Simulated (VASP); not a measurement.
**ScGa3: cell size against the level of theory**

How close do the usual functionals, with and without dispersion, come to the cell of ScGa3? The levels: LDA, PBEsol, r2SCAN, r2SCAN + rVV10, PBEsol + D3(BJ), rev-vdW-DF2 and optB86b-vdW. The start is a cell from a database of measured crystal structures.

Main program and level: VASP 6.6.1; LDA; plane waves and PAW (Sc_sv, Ga_d), in the first sound run; inputs show where later runs differ.

**What experiment says.**

For ScGa3, cubic AuCu3-type (crushed flux-grown crystals, traces of Ga flux), “Type-I superconductivity in ScGa3 and LuGa3 single crystals” (2012, arxiv:1205.6836) gives, by powder X-ray diffraction: lattice constant a (cubic lattice parameter a) 4.0919 Å [traces of residual Ga flux in the powder pattern; measurement temperature not stated].

This is a report of a sequence of runs, with most program output left out.

**1. The structure**

Before any relaxation, the start is as follows. Symmetry: Pm-3m, No. 221, cubic system. The conventional cell has a = 4.095 Å, b = 4.095 Å, c = 4.095 Å, α = 90.00°, β = 90.00°, γ = 90.00°. Nearest to Sc lie 12 Ga at 2.90 Å. Ga has 4 Sc at 2.90 Å and 8 Ga at 2.90 Å nearest. Farther neighbours are not listed.

Coordinates:

```cif
data_structure
_symmetry_space_group_name_H-M 'Pm-3m'
_symmetry_Int_Tables_number 221
_cell_length_a 4.0950
_cell_length_b 4.0950
_cell_length_c 4.0950
_cell_angle_alpha 90.000
_cell_angle_beta 90.000
_cell_angle_gamma 90.000
_cell_volume 68.67
loop_
_atom_site_label
_atom_site_type_symbol
_atom_site_symmetry_multiplicity
_atom_site_Wyckoff_symbol
_atom_site_fract_x
_atom_site_fract_y
_atom_site_fract_z
_atom_site_occupancy
Sc1 Sc 1 a 0.00000 0.00000 0.00000 1
Ga1 Ga 3 c 0.00000 0.50000 0.50000 1
```

**2. Relaxation with LDA**

The start need not lie at this functional's minimum. ISIF = 3 frees volume, shape and positions, and EDIFFG sets the threshold on forces and stress at which the search stops. LDA, the lowest rung, knows the local density alone.

INCAR

```
SYSTEM = ScGa3
PREC = Accurate
ENCUT = 520
EDIFF = 1E-06
NELM = 100
ISMEAR = -1
SIGMA = 0.05
LREAL = .FALSE.
ALGO = Normal
GGA = CA
NBANDS = 31
LASPH = .TRUE.
LORBIT = 11
LWAVE = .FALSE.
LCHARG = .FALSE.
KPAR = 4
IBRION = 2
NSW = 60
ISIF = 3
EDIFFG = -0.01
```

POSCAR

```
ScGa3
1.0
    4.0950000000      0.0000000000      0.0000000000
    0.0000000000      4.0950000000      0.0000000000
    0.0000000000      0.0000000000      4.0950000000
Sc Ga
1 3
Direct
    0.0000000000      0.0000000000      0.0000000000
    0.0000000000      0.5000000000      0.5000000000
    0.5000000000      0.0000000000      0.5000000000
    0.5000000000      0.5000000000      0.0000000000
```

KPOINTS

```
Automatic mesh
0
Gamma
6 6 6
0 0 0
```

PAW data sets: Sc_sv and Ga_d (PBE family, release 64).

Command:

```sh
$ mpirun -np 4 vasp_std
```

Wall time 14 s (4 MPI ranks of Intel Xeon 6975P-C (Granite Rapids), shared host); peak memory 0.65 GiB.

The k-mesh is coarse for a metal. The PAW data sets were made with PBE, though LDA sets exist; this is a small mismatch. The run keeps the 48 symmetry operations of its start, so it cannot find a distortion of lower symmetry.

Relaxation path:

```
step  energy less that of the first step (eV)  largest force (eV/Å)  pressure (GPa)  volume (Å³)
   1                                   0.0000                0.0000           -5.36        68.67
   2                                  -0.0749                0.0000            1.59        63.12
   3                                  -0.0802                0.0000            0.10        64.17
```

```
conventional cell, symmetrised  before  after  change
                         a (Å)   4.095  4.003  -2.2 %
                         b (Å)   4.095  4.003  -2.2 %
                         c (Å)   4.095  4.003  -2.2 %
              volume (Å³/atom)   17.17  16.04  -6.6 %
```

The relaxed structure:

```cif
data_structure
_symmetry_space_group_name_H-M 'P 1'
_symmetry_Int_Tables_number 1
_cell_length_a 4.0034
_cell_length_b 4.0034
_cell_length_c 4.0034
_cell_angle_alpha 90.000
_cell_angle_beta 90.000
_cell_angle_gamma 90.000
_cell_volume 64.17
loop_
_atom_site_label
_atom_site_type_symbol
_atom_site_fract_x
_atom_site_fract_y
_atom_site_fract_z
_atom_site_occupancy
Sc1 Sc 0.00000 0.00000 0.00000 1
Ga2 Ga 0.00000 0.50000 0.50000 1
Ga3 Ga 0.50000 0.00000 0.50000 1
Ga4 Ga 0.50000 0.50000 0.00000 1
```

This step gave:

| Quantity | Value |
| --- | --- |
| electrons | 50 |
| bands | 31 |
| irreducible k-points | 20 |
| symmetry operations | 48 |
| free energy (TOTEN) | -20.02 eV |
| energy at zero smearing | -20.01 eV |
| Fermi energy | 6.754 eV |
| pressure | 0.09936 GPa |
| metallic | yes |
| SCF cycles over all ionic steps | 32 |

It ends with forces that vanish by symmetry and a pressure of 0.10 GPa. The volume lies -6.6 % from that of the database's start, which holds the thermal and zero-point expansion of its experiment. LDA is known to overbind. The conventional cell has a = 4.003 Å.

**3. Relaxation with PBEsol**

This step: PBEsol; plane waves and PAW (Sc_sv, Ga_d) (VASP 6.6.1).

PBEsol restores the gradient expansion of exchange and is tuned for the cells of solids.

Changes to INCAR since step 2:

```diff
@@ -9,3 +9,3 @@
 ALGO = Normal
-GGA = CA
+GGA = PS
 NBANDS = 31
```

POSCAR is that of step 2.

KPOINTS is that of step 2.

Command:

```sh
$ mpirun -np 4 vasp_std
```

It took 17 s on 4 MPI ranks; peak memory 0.72 GiB.

The PAW data sets were made with PBE, which is usual practice but a small mismatch for other functionals.

The steps of the relaxation:

```
step  energy less that of the first step (eV)  largest force (eV/Å)  pressure (GPa)  volume (Å³)
   1                                   0.0000                0.0000           -2.35        68.67
   2                                  -0.0147                0.0000            0.63        66.20
   3                                  -0.0155                0.0000           -0.02        66.65
```

```
conventional cell, symmetrised  before  after  change
                         a (Å)   4.095  4.054  -1.0 %
                         b (Å)   4.095  4.054  -1.0 %
                         c (Å)   4.095  4.054  -1.0 %
              volume (Å³/atom)   17.17  16.66  -2.9 %
```

Final coordinates:

```xyz
4
Lattice="4.0544 0.0000 0.0000 0.0000 4.0544 0.0000 0.0000 0.0000 4.0544" Properties=species:S:1:pos:R:3 pbc="T T T"
Sc    0.0000    0.0000    0.0000
Ga    0.0000    2.0272    2.0272
Ga    2.0272    0.0000    2.0272
Ga    2.0272    2.0272    0.0000
```

Numbers from this step:

* free energy (TOTEN): -18.90 eV
* energy at zero smearing: -18.90 eV
* Fermi energy: 6.584 eV
* pressure: -0.02244 GPa
* SCF cycles over all ionic steps: 29

It ends at 16.66 Å³/atom, -2.9 % from the start, with -0.02 GPa left. The conventional cell has a = 4.054 Å.

**4. Relaxation with r2SCAN**

This step: r2SCAN; plane waves and PAW (Sc_sv, Ga_d) (VASP 6.6.1).

r2SCAN adds the kinetic-energy density, costs more than a GGA and is run with LASPH.

Changes to INCAR since step 3:

```diff
@@ -9,5 +9,5 @@
 ALGO = Normal
-GGA = PS
+METAGGA = R2SCAN
+LASPH = .TRUE.
 NBANDS = 31
-LASPH = .TRUE.
 LORBIT = 11
```

POSCAR is that of step 3.

KPOINTS is that of step 3.

Command:

```sh
$ mpirun -np 4 vasp_std
```

Run time: 57 s. Hardware: 4 MPI ranks; peak memory 0.75 GiB.

Relaxation path:

```
step  energy less that of the first step (eV)  largest force (eV/Å)  pressure (GPa)  volume (Å³)
   1                                   0.0000                0.0000           -0.67        68.67
   2                                  -0.0013                0.0000            0.17        67.96
   3                                  -0.0013                0.0000            0.04        68.07
```

```
conventional cell, symmetrised  before  after  change
                         a (Å)   4.095  4.083  -0.3 %
                         b (Å)   4.095  4.083  -0.3 %
                         c (Å)   4.095  4.083  -0.3 %
              volume (Å³/atom)   17.17  17.02  -0.9 %
```

Final coordinates:

```cif
data_structure
_symmetry_space_group_name_H-M 'P 1'
_symmetry_Int_Tables_number 1
_cell_length_a 4.0831
_cell_length_b 4.0831
_cell_length_c 4.0831
_cell_angle_alpha 90.000
_cell_angle_beta 90.000
_cell_angle_gamma 90.000
_cell_volume 68.07
loop_
_atom_site_label
_atom_site_type_symbol
_atom_site_fract_x
_atom_site_fract_y
_atom_site_fract_z
_atom_site_occupancy
Sc1 Sc 0.00000 0.00000 0.00000 1
Ga2 Ga 0.00000 0.50000 0.50000 1
Ga3 Ga 0.50000 0.00000 0.50000 1
Ga4 Ga 0.50000 0.50000 0.00000 1
```

It ends at 17.02 Å³/atom, -0.9 % from the start, with 0.04 GPa left. The conventional cell has a = 4.083 Å.

**5. Relaxation with r2SCAN + rVV10**

This step: r2SCAN with rVV10; plane waves and PAW (Sc_sv, Ga_d) (VASP 6.6.1).

LUSE_VDW switches on a nonlocal correlation term for dispersion.

Changes to INCAR since step 4:

```diff
@@ -10,2 +10,6 @@
 METAGGA = R2SCAN
+LUSE_VDW = .TRUE.
+IVDW_NL = 2
+BPARAM = 11.95
+CPARAM = 0.0093
 LASPH = .TRUE.
```

POSCAR is that of step 4.

KPOINTS is that of step 4.

Command:

```sh
$ mpirun -np 4 vasp_std
```

It took 1.9 min on 4 MPI ranks; peak memory 1.2 GiB.

The steps of the relaxation:

```
step  energy less that of the first step (eV)  largest force (eV/Å)  pressure (GPa)  volume (Å³)
   1                                   0.0000                0.0000           -1.70        68.67
   2                                  -0.0076                0.0000            0.46        66.87
   3                                  -0.0081                0.0000            0.02        67.21
```

```
conventional cell, symmetrised  before  after  change
                         a (Å)   4.095  4.066  -0.7 %
                         b (Å)   4.095  4.066  -0.7 %
                         c (Å)   4.095  4.066  -0.7 %
              volume (Å³/atom)   17.17  16.80  -2.1 %
```

The relaxed structure:

```xyz
4
Lattice="4.0657 0.0000 0.0000 0.0000 4.0657 0.0000 0.0000 0.0000 4.0657" Properties=species:S:1:pos:R:3 pbc="T T T"
Sc    0.0000    0.0000    0.0000
Ga    0.0000    2.0329    2.0329
Ga    2.0329    0.0000    2.0329
Ga    2.0329    2.0329    0.0000
```

It ends at 16.80 Å³/atom, -2.1 % from the start, with 0.02 GPa left. The conventional cell has a = 4.066 Å. Against plain r2SCAN, the dispersion term moves a by -0.4 %.

**6. Relaxation with PBEsol + D3(BJ)**

This step: PBEsol with D3(BJ); plane waves and PAW (Sc_sv, Ga_d) (VASP 6.6.1).

A dispersion term adds the long-range attraction that semilocal functionals lack. D3 with Becke-Johnson damping keeps a finite attraction at short range.

Changes to INCAR since step 5:

```diff
@@ -9,9 +9,6 @@
 ALGO = Normal
-METAGGA = R2SCAN
-LUSE_VDW = .TRUE.
-IVDW_NL = 2
-BPARAM = 11.95
-CPARAM = 0.0093
+GGA = PS
+IVDW = 12
+NBANDS = 31
 LASPH = .TRUE.
-NBANDS = 31
 LORBIT = 11
```

POSCAR is that of step 5.

KPOINTS is that of step 5.

Command:

```sh
$ mpirun -np 4 vasp_std
```

Wall time 23 s (4 MPI ranks); peak memory 0.78 GiB.

Dispersion corrections of this kind ignore metallic screening and tend to overbind metals.

It ends at 15.93 Å³/atom, -7.2 % from the start, with 0.03 GPa left. The conventional cell has a = 3.994 Å. Against plain PBEsol, the dispersion term moves a by -1.5 %.

**7. Relaxation with rev-vdW-DF2**

This step: rev-vdW-DF2; plane waves and PAW (Sc_sv, Ga_d) (VASP 6.6.1).

rev-vdW-DF2 revises the exchange of vdW-DF2 for solids.

Changes to INCAR since step 6:

```diff
@@ -9,6 +9,10 @@
 ALGO = Normal
-GGA = PS
-IVDW = 12
+GGA = MK
+AGGAC = 0
+LUSE_VDW = .TRUE.
+PARAM1 = 0.1234
+PARAM2 = 0.711357
+ZAB_VDW = -1.8867
+LASPH = .TRUE.
 NBANDS = 31
-LASPH = .TRUE.
 LORBIT = 11
```

POSCAR is that of step 6.

KPOINTS is that of step 6.

Command:

```sh
$ mpirun -np 4 vasp_std
```

It took 45 s on 4 MPI ranks; peak memory 1.5 GiB.

It ends at 17.13 Å³/atom, -0.2 % from the start, with -0.04 GPa left. The conventional cell has a = 4.092 Å.

**8. Relaxation with optB86b-vdW**

This step: optB86b-vdW; plane waves and PAW (Sc_sv, Ga_d) (VASP 6.6.1).

optB86b-vdW pairs nonlocal correlation with a less repulsive exchange of B86b form.

Changes to INCAR since step 7:

```diff
@@ -13,4 +13,3 @@
 PARAM1 = 0.1234
-PARAM2 = 0.711357
-ZAB_VDW = -1.8867
+PARAM2 = 1
 LASPH = .TRUE.
```

POSCAR is that of step 7.

KPOINTS is that of step 7.

Command:

```sh
$ mpirun -np 4 vasp_std
```

Run time: 60 s. Hardware: 4 MPI ranks; peak memory 1.4 GiB.

It ends at 17.03 Å³/atom, -0.8 % from the start, with -0.03 GPa left. The conventional cell has a = 4.084 Å.

**9. The cells as a table**

This step: relaxed cells at several levels; plane waves and PAW (VASP 6.6.1).

This step runs nothing: it gathers the runs above.

Lengths are those of the conventional cell; cost is the wall time of each run, as given at its step, times its ranks, without the set-up around it. Results by level, by row:

```
          level  volume (Å³/atom)  change from the start (%)  a (Å)  cost (core minutes)
            LDA             16.04                       -6.6  4.003                 0.96
         PBEsol             16.66                       -2.9  4.054                 1.13
         r2SCAN             17.02                       -0.9  4.083                  3.8
 r2SCAN + rVV10              16.8                       -2.1  4.066                  7.6
PBEsol + D3(BJ)             15.93                       -7.2  3.994                 1.53
    rev-vdW-DF2             17.13                       -0.2  4.092                    3
    optB86b-vdW             17.03                       -0.8  4.084                    4
```

**10. Results**

```yaml
volume_lda: 16.04 Å³/atom
volume_pbesol: 16.66 Å³/atom
volume_r2scan: 17.02 Å³/atom
volume_r2scan_rvv10: 16.80 Å³/atom
volume_pbesol_d3_bj: 15.93 Å³/atom
volume_rev_vdw_df2: 17.13 Å³/atom
volume_optb86b_vdw: 17.03 Å³/atom
```

In words: For ScGa3 the levels give volumes between 15.93 Å³/atom (PBEsol + D3(BJ)) and 17.13 Å³/atom (rev-vdW-DF2), a spread of 7.6 %, while the cost of the finished runs spans a factor of 7.9. Within 1 % of experiment on every length: PBEsol, r2SCAN, r2SCAN + rVV10, rev-vdW-DF2 and optB86b-vdW. The nearest, rev-vdW-DF2, took 2.6 times the core time of PBEsol and lowers the largest miss from 0.92 to 0.00 %. Thermal and zero-point expansion, often some tenths of a per cent in length, bear on this order: with the measured lengths lowered by an assumed 0.4 % the nearest becomes r2SCAN. The costs hold the number of ionic steps as well as the price of the functional. Adding rVV10 to r2SCAN changes the volume by -1.3 % (a by -0.4 %). Adding D3(BJ) to PBEsol changes the volume by -4.4 % (a by -1.5 %). Pairwise corrections of the D and TS kind ignore the screening in a metal, so they may overbind here. Within 0.02 Å all end in space group Pm-3m; the runs can't lower the symmetry of the start. The k-sampling is coarse for a metal, so the Fermi level, pressures and the shape of the cell carry errors. Each is a single relaxation on the plane waves of the start cell, so larger changes of volume carry a basis-set error that was not tested here.

Calculation against experiment:

```
              quantity  measured             LDA          PBEsol          r2SCAN  r2SCAN + rVV10  PBEsol + D3(BJ)     rev-vdW-DF2     optB86b-vdW
lattice constant a (Å)    4.0919  4.003 (-2.2 %)  4.054 (-0.9 %)  4.083 (-0.2 %)  4.066 (-0.6 %)   3.994 (-2.4 %)  4.092 (+0.0 %)  4.084 (-0.2 %)
```

Measured values from arxiv:1205.6836 (2012).

Verdict: For the lattice constant a, of the levels listed nearest comes rev-vdW-DF2 (+0.0 %, good agreement) and farthest PBEsol + D3(BJ) (-2.4 %, a clear miss). The grades are ours: good and fair within 0.7 and 1.5 % for the lattice constant a. Zero-point motion and thermal expansion are not in the computed lattice constants.

[Lines on the potential files, build, host, timing and source positions are cut from VASP's logs without a mark.]

[Logs are printed without paths, hosts, clocks, repeated set-up lines and the standing remarks that a program may print on its own settings, such as how far it seeks lower states.]

[Hosts, paths, dates, database ids (printed as entryN), source tags and the programs' standing remarks are cut or masked in the printed files.]

[A measured line is paired with the nearest computed mode of its activity, which favours agreement.]

[In band tables of VASP the shares of atoms and orbitals are scaled to a sum of 1 inside the atoms' spheres.]
